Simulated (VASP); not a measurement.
# CaAg2Ge2 (I4/mmm) in VASP: a series of runs, part 2 of 2

VASP 6.6.1.

### Step 3. Single point, r2SCAN

Contents of POSCAR:

```
CaAg2Ge2
1.0
    0.0000000000      4.3642110000      0.0000000000
    4.3642110000      0.0000000000      0.0000000000
    2.1821050000      2.1821050000     -5.5081780000
Ag Ge Ca
2 2 1
Direct
    0.7500000000      0.2500000000      0.5000000000
    0.2500000000      0.7500000000      0.5000000000
    0.3890000000      0.3890000000      0.2220000000
    0.6110000000      0.6110000000      0.7780000000
    0.0000000000      0.0000000000      0.0000000000
```

Contents of INCAR.step1:

```
SYSTEM = CaAg2Ge2
  PREC = Accurate
  ENCUT = 520
  ISMEAR = -1
  SIGMA = 0.1
  LREAL = .FALSE.
  LASPH = .TRUE.
  NELM = 60
  NBANDS = 38
  GGA = PE
  ALGO = Normal
  EDIFF = 1E-4
  LWAVE = .TRUE.
  LCHARG = .FALSE.
```

Contents of INCAR.step2:

```
SYSTEM = CaAg2Ge2
  PREC = Accurate
  ENCUT = 520
  EDIFF = 1E-7
  ISMEAR = -1
  SIGMA = 0.1
  LREAL = .FALSE.
  LASPH = .TRUE.
  NELM = 60
  ALGO = Normal
  ISIF = 2
  LWAVE = .FALSE.
  LCHARG = .FALSE.
  METAGGA = R2SCAN
  LMIXTAU = .TRUE.
  NBANDS = 38
  ISTART = 1
```

Contents of KPOINTS:

```
Automatic mesh
0
G
  5 5 5
  0 0 0
```

Potentials or basis: VASP PAW PBE potentials, release 64 (Ag, Ge_d, Ca_sv).

Command:

```console
$ cat potpaw_PBE.64/Ag/POTCAR potpaw_PBE.64/Ge_d/POTCAR potpaw_PBE.64/Ca_sv/POTCAR > POTCAR
$ cp INCAR.step1 INCAR
$ mpirun -np 1 vasp_std > vasp.out
$ cp INCAR.step2 INCAR
$ mpirun -np 1 vasp_std > vasp.out
```

OUTCAR:

```text
SYSTEM = CaAg2Ge2
   PREC = Accurate
   ENCUT = 520
   EDIFF = 1E-7
   ISMEAR = -1
   LREAL = .FALSE.
   LASPH = .TRUE.
   NELM = 60
   ISIF = 2
   METAGGA = R2SCAN
   ISTART = 1

 ion  position               nearest neighbor table
   1  0.750  0.250  0.500-   3 2.67   4 2.67   3 2.67   4 2.67   2 3.09   2 3.09   2 3.09   2 3.09

   2  0.250  0.750  0.500-   3 2.67   4 2.67   3 2.67   4 2.67   1 3.09   1 3.09   1 3.09   1 3.09

   3  0.389  0.389  0.222-   4 2.45   2 2.67   1 2.67   2 2.67   1 2.67
   4  0.611  0.611  0.778-   3 2.45   2 2.67   1 2.67   1 2.67   2 2.67
   5  0.000  0.000  0.000-

  LATTYP: Found a body centered tetragonal cell.
 ALAT       =     4.3642110000
 C/A-ratio  =     2.5242491713

  Lattice vectors:

 A1 = (  -2.1821050000,   2.1821060000,   5.5081780000)
 A2 = (   2.1821060000,  -2.1821050000,   5.5081780000)
 A3 = (   2.1821050000,   2.1821050000,  -5.5081780000)

Analysis of symmetry for initial positions (statically):
=====================================================================
 Subroutine PRICEL returns:
 Original cell was already a primitive cell.

 Routine SETGRP: Setting up the symmetry group for a
 body centered tetragonal supercell.

 Subroutine GETGRP returns: Found 16 space group operations
 (whereof 16 operations were pure point group operations)
 out of a pool of 16 trial point group operations.

The static configuration has the point symmetry D_4h.

Analysis of symmetry for dynamics (positions and initial velocities):
=====================================================================
 Subroutine PRICEL returns:
 Original cell was already a primitive cell.

 Routine SETGRP: Setting up the symmetry group for a
 body centered tetragonal supercell.

 Subroutine GETGRP returns: Found 16 space group operations
 (whereof 16 operations were pure point group operations)
 out of a pool of 16 trial point group operations.
[... 117 lines left out ...]
   IALGO  =     38    algorithm
   IMIX   =      4    mixing-type and parameters
     AMIX     =   0.40;   BMIX     =  1.00
     AMIX_MAG =   1.60;   BMIX_MAG =  1.00
  volume/ion in A,a.u.               =      20.98       141.59
  Fermi-wavevector in a.u.,A,eV,Ry     =   1.358894  2.567936 25.124405  1.846592
  Thomas-Fermi vector in A             =   2.485688
   LORBIT       =      0    0 simple, 1 ext, 2 COOP (PROOUT), +10 PAW based schemes
   METAGGA = R2SCAN    functional components
   LHFCALC =     F    Hartree Fock is set to
   AEXX    =    0.0000 exact exchange contribution
   IVDW    =     0    specifies the selected vdW correction
   LEPSILON=     F    determine dielectric tensor
   LRPA    =     F    only Hartree local field effects (RPA)
 non-spin polarized calculation
  energy-cutoff  :      520.00
  volume of cell :      104.91
 maximum number of plane-waves:      2844
   NGX = 17   NGY = 17   NGZ = 23

 number of electron      59.9999969 magnetization

 Free energy of the ion-electron system (eV)
  ---------------------------------------------------
  ext. energy  EPLUGINS =         0.00000000
  ---------------------------------------------------
  free energy    TOTEN  =       -79.09462290 eV

  energy without entropy =      -79.03494963  energy(sigma->0) =      -79.06478626

 E-fermi :   5.7634     XC(G=0): -11.4440

 val. band max:        5.7009190624   @ k =  -0.4000   0.2000  -0.0000
 cond. band min:       6.1822128991   @ k =   0.4000   0.2000   0.0000
 fundamental gap:      0.4812938367
 Fermi energy:         5.7634063382

 k-point     1 :       0.0000    0.0000    0.0000
  band No.  band energies     occupation
      1     -37.2614      2.00000
      2     -19.2727      2.00000
      3     -19.1831      2.00000
      4     -19.1831      2.00000
      5     -19.1180      2.00000
      6     -19.1114      2.00000
[... 727 lines left out ...]
     37       9.9992      0.00000
     38      10.1685      0.00000

------------------------ aborting loop because EDIFF is reached ----------------------------------------

  FORCE on cell =-STRESS in cart. coord.  units (eV):
  Direction    XX          YY          ZZ          XY          YZ          ZX
  --------------------------------------------------------------------------------------
  -------------------------------------------------------------------------------------
  Total       -1.2376723     -1.2376723     -1.6227779     -0.0000000     -0.0000001     -0.0000001
  in kB      -18.9015228    -18.9015228    -24.7827913     -0.0000000     -0.0000022     -0.0000022
  external PRESSURE =     -20.8619456 kB  Pullay stress =       0.0000000 kB

 VOLUME and BASIS-vectors are now :
 -----------------------------------------------------------------------------
  energy-cutoff  :      520.00
  volume of cell :      104.91
      direct lattice vectors                 reciprocal lattice vectors
     0.000000000  4.364211000  0.000000000     0.000000000  0.229136492  0.090774097
     4.364211000  0.000000000  0.000000000     0.229136492  0.000000000  0.090774097
     2.182105000  2.182105000 -5.508178000     0.000000000  0.000000000 -0.181548236

 POSITION                                       TOTAL-FORCE (eV/Angst)
 -----------------------------------------------------------------------------------
      2.18211      4.36421     -2.75409        -0.000000      0.000000      0.000000
      4.36421      2.18211     -2.75409         0.000000     -0.000000      0.000000
      2.18211      2.18211     -1.22282         0.000000      0.000000      0.232930
      4.36421      4.36421     -4.28536        -0.000000     -0.000000     -0.232930
      0.00000      0.00000      0.00000         0.000000      0.000000      0.000000
 -----------------------------------------------------------------------------------
    total drift:                                0.000000     -0.000000      0.000000

  FREE ENERGIE OF THE ION-ELECTRON SYSTEM (eV)
  ---------------------------------------------------
  free  energy   TOTEN  =       -79.0946228973 eV

  energy  without entropy=      -79.0349496269  energy(sigma->0) =      -79.06478626
```

OUTCAR.step1:

```text
SYSTEM = CaAg2Ge2
   PREC = Accurate
   ENCUT = 520
   ISMEAR = -1
   LREAL = .FALSE.
   LASPH = .TRUE.
[... 963 lines left out ...]
      2.18211      2.18211     -1.22282         0.000000      0.000000      0.129760
      4.36421      4.36421     -4.28536        -0.000000     -0.000000     -0.129760
      0.00000      0.00000      0.00000         0.000000      0.000000      0.000000
 -----------------------------------------------------------------------------------
    total drift:                                0.000000     -0.000000      0.000000

  FREE ENERGIE OF THE ION-ELECTRON SYSTEM (eV)
  ---------------------------------------------------
  free  energy   TOTEN  =       -17.9260805863 eV

  energy  without entropy=      -17.8634075669  energy(sigma->0) =      -17.89474408
```

OSZICAR.step1:

```text
N       E                     dE             d eps       ncg     rms          rms(c)
DAV:   1     0.632344188480E+03    0.63234E+03   -0.28929E+04  1720   0.338E+03
DAV:   2     0.721661115703E+02   -0.56018E+03   -0.54010E+03  1368   0.906E+02
DAV:   3    -0.138049240023E+02   -0.85971E+02   -0.84344E+02  1508   0.192E+02
DAV:   4    -0.193391761762E+02   -0.55343E+01   -0.55076E+01  1986   0.554E+01
DAV:   5    -0.195228784198E+02   -0.18370E+00   -0.18356E+00  1942   0.879E+00    0.958E+00
DAV:   6    -0.180116501453E+02    0.15112E+01   -0.98713E+00  1616   0.206E+01    0.823E+00
DAV:   7    -0.179529933367E+02    0.58657E-01   -0.10387E+00  1528   0.630E+00    0.388E+00
DAV:   8    -0.179305845209E+02    0.22409E-01   -0.11192E-01  1864   0.321E+00    0.765E-01
DAV:   9    -0.179259346521E+02    0.46499E-02   -0.22672E-02  1764   0.117E+00    0.139E-01
DAV:  10    -0.179260284755E+02   -0.93823E-04   -0.26513E-03  2048   0.400E-01    0.709E-02
DAV:  11    -0.179260805863E+02   -0.52111E-04   -0.31642E-04  1266   0.122E-01
   1 F= -.17926081E+02 E0= -.17894744E+02  d E =-.626730E-01
```

Wall time 2 min (1 thread of Intel Xeon 6975P-C (Granite Rapids), shared host); peak memory 0.26 GiB.

Results:

```
Free energy            : -79.0946 eV
Pressure               : -2.1 GPa
Largest force          : 0.233 eV/Å
Band gap on the k mesh : zero (bands 30 and 31 overlap by 2.46 eV)
```

Forces on the atoms (eV/Å):
```
Ag   0.000  0.000  0.000
Ag   0.000  0.000  0.000
Ge   0.000  0.000  0.233
Ge   0.000  0.000 -0.233
Ca   0.000  0.000  0.000
```

Stress tensor (GPa, compression positive):
```
-1.89  0.00  0.00
 0.00 -1.89  0.00
 0.00  0.00 -2.48
```

Caveat: the PAW data sets were made with another functional, which shifts forces and pressure a little.
